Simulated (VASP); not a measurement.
## YBiO2F2: single point with PBEsol

Crystal: YBiO2F2.

```
CELL_PARAMETERS angstrom
3.92847 0.00000 0.00000
0.00000 3.92847 0.00000
0.00000 0.00000 5.61481
ATOMIC_POSITIONS crystal
Y 0.00000 0.00000 0.00000
Bi 0.50000 0.50000 0.50000
O 0.00000 0.50000 0.74563
O 0.50000 0.00000 0.25437
F 0.00000 0.50000 0.21962
F 0.50000 0.00000 0.78038
```

The cell comes from a database or a generator and needn't be the stable form of this composition.

```
Program             : VASP 6.6.1
Task                : single point
Functional          : PBEsol
Potentials or basis : VASP PAW PBE potentials, release 64 (Y_sv, Bi_d, O, F)
Cutoff              : 520 eV
k mesh              : 4 × 4 × 4
Occupations         : gaussian, width 0.1 eV
Spin                : no spin polarisation
```

| Item | Value |
| --- | --- |
| Pressure | -5.4 GPa |
| Largest force | 0.168 eV/Å |
| Band gap on the k mesh | 2.09 eV, indirect (least direct gap 3.04 eV) |

Forces on the atoms (eV/Å):
```
Y    0.000  0.000  0.000
Bi   0.000  0.000  0.000
O    0.000  0.000  0.059
O    0.000  0.000 -0.059
F    0.000  0.000 -0.168
F    0.000  0.000  0.168
```

Stress tensor (GPa, compression positive):
```
-5.54  0.00  0.00
 0.00 -5.54  0.00
 0.00  0.00 -5.07
```

Levels at points of the mesh, in eV from the valence-band top:
```tsv
k point	band 24	band 25	band 26	band 27	band 28	band 29
(0.00, 0.00, 0.00)	-1.67	-1.67	-1.30	3.08	4.16	5.02
(0.50, 0.00, 0.00)	-2.01	-1.87	-0.55	3.07	4.50	4.69
(0.50, 0.50, 0.00)	-1.77	-1.71	-0.62	3.97	3.97	4.75
(0.00, 0.00, 0.50)	-1.60	-1.60	-0.95	2.09	4.66	5.00
(0.50, 0.00, 0.50)	-1.96	-1.94	-0.35	4.09	4.87	4.89
(0.50, 0.50, 0.50)	-1.96	-1.60	0.00	3.88	3.88	4.08
```

Wall time 56 s on 1 thread of AMD EPYC 9R45 96-Core Processor (Zen 5) (shared host), peak memory 0.2 GiB.

Caveat: the PAW data sets were made with another functional, which shifts forces and pressure a little; spin-orbit coupling is left out, which as a rule narrows the gap of such compounds by several tenths of an eV. A k mesh can miss the band edges.
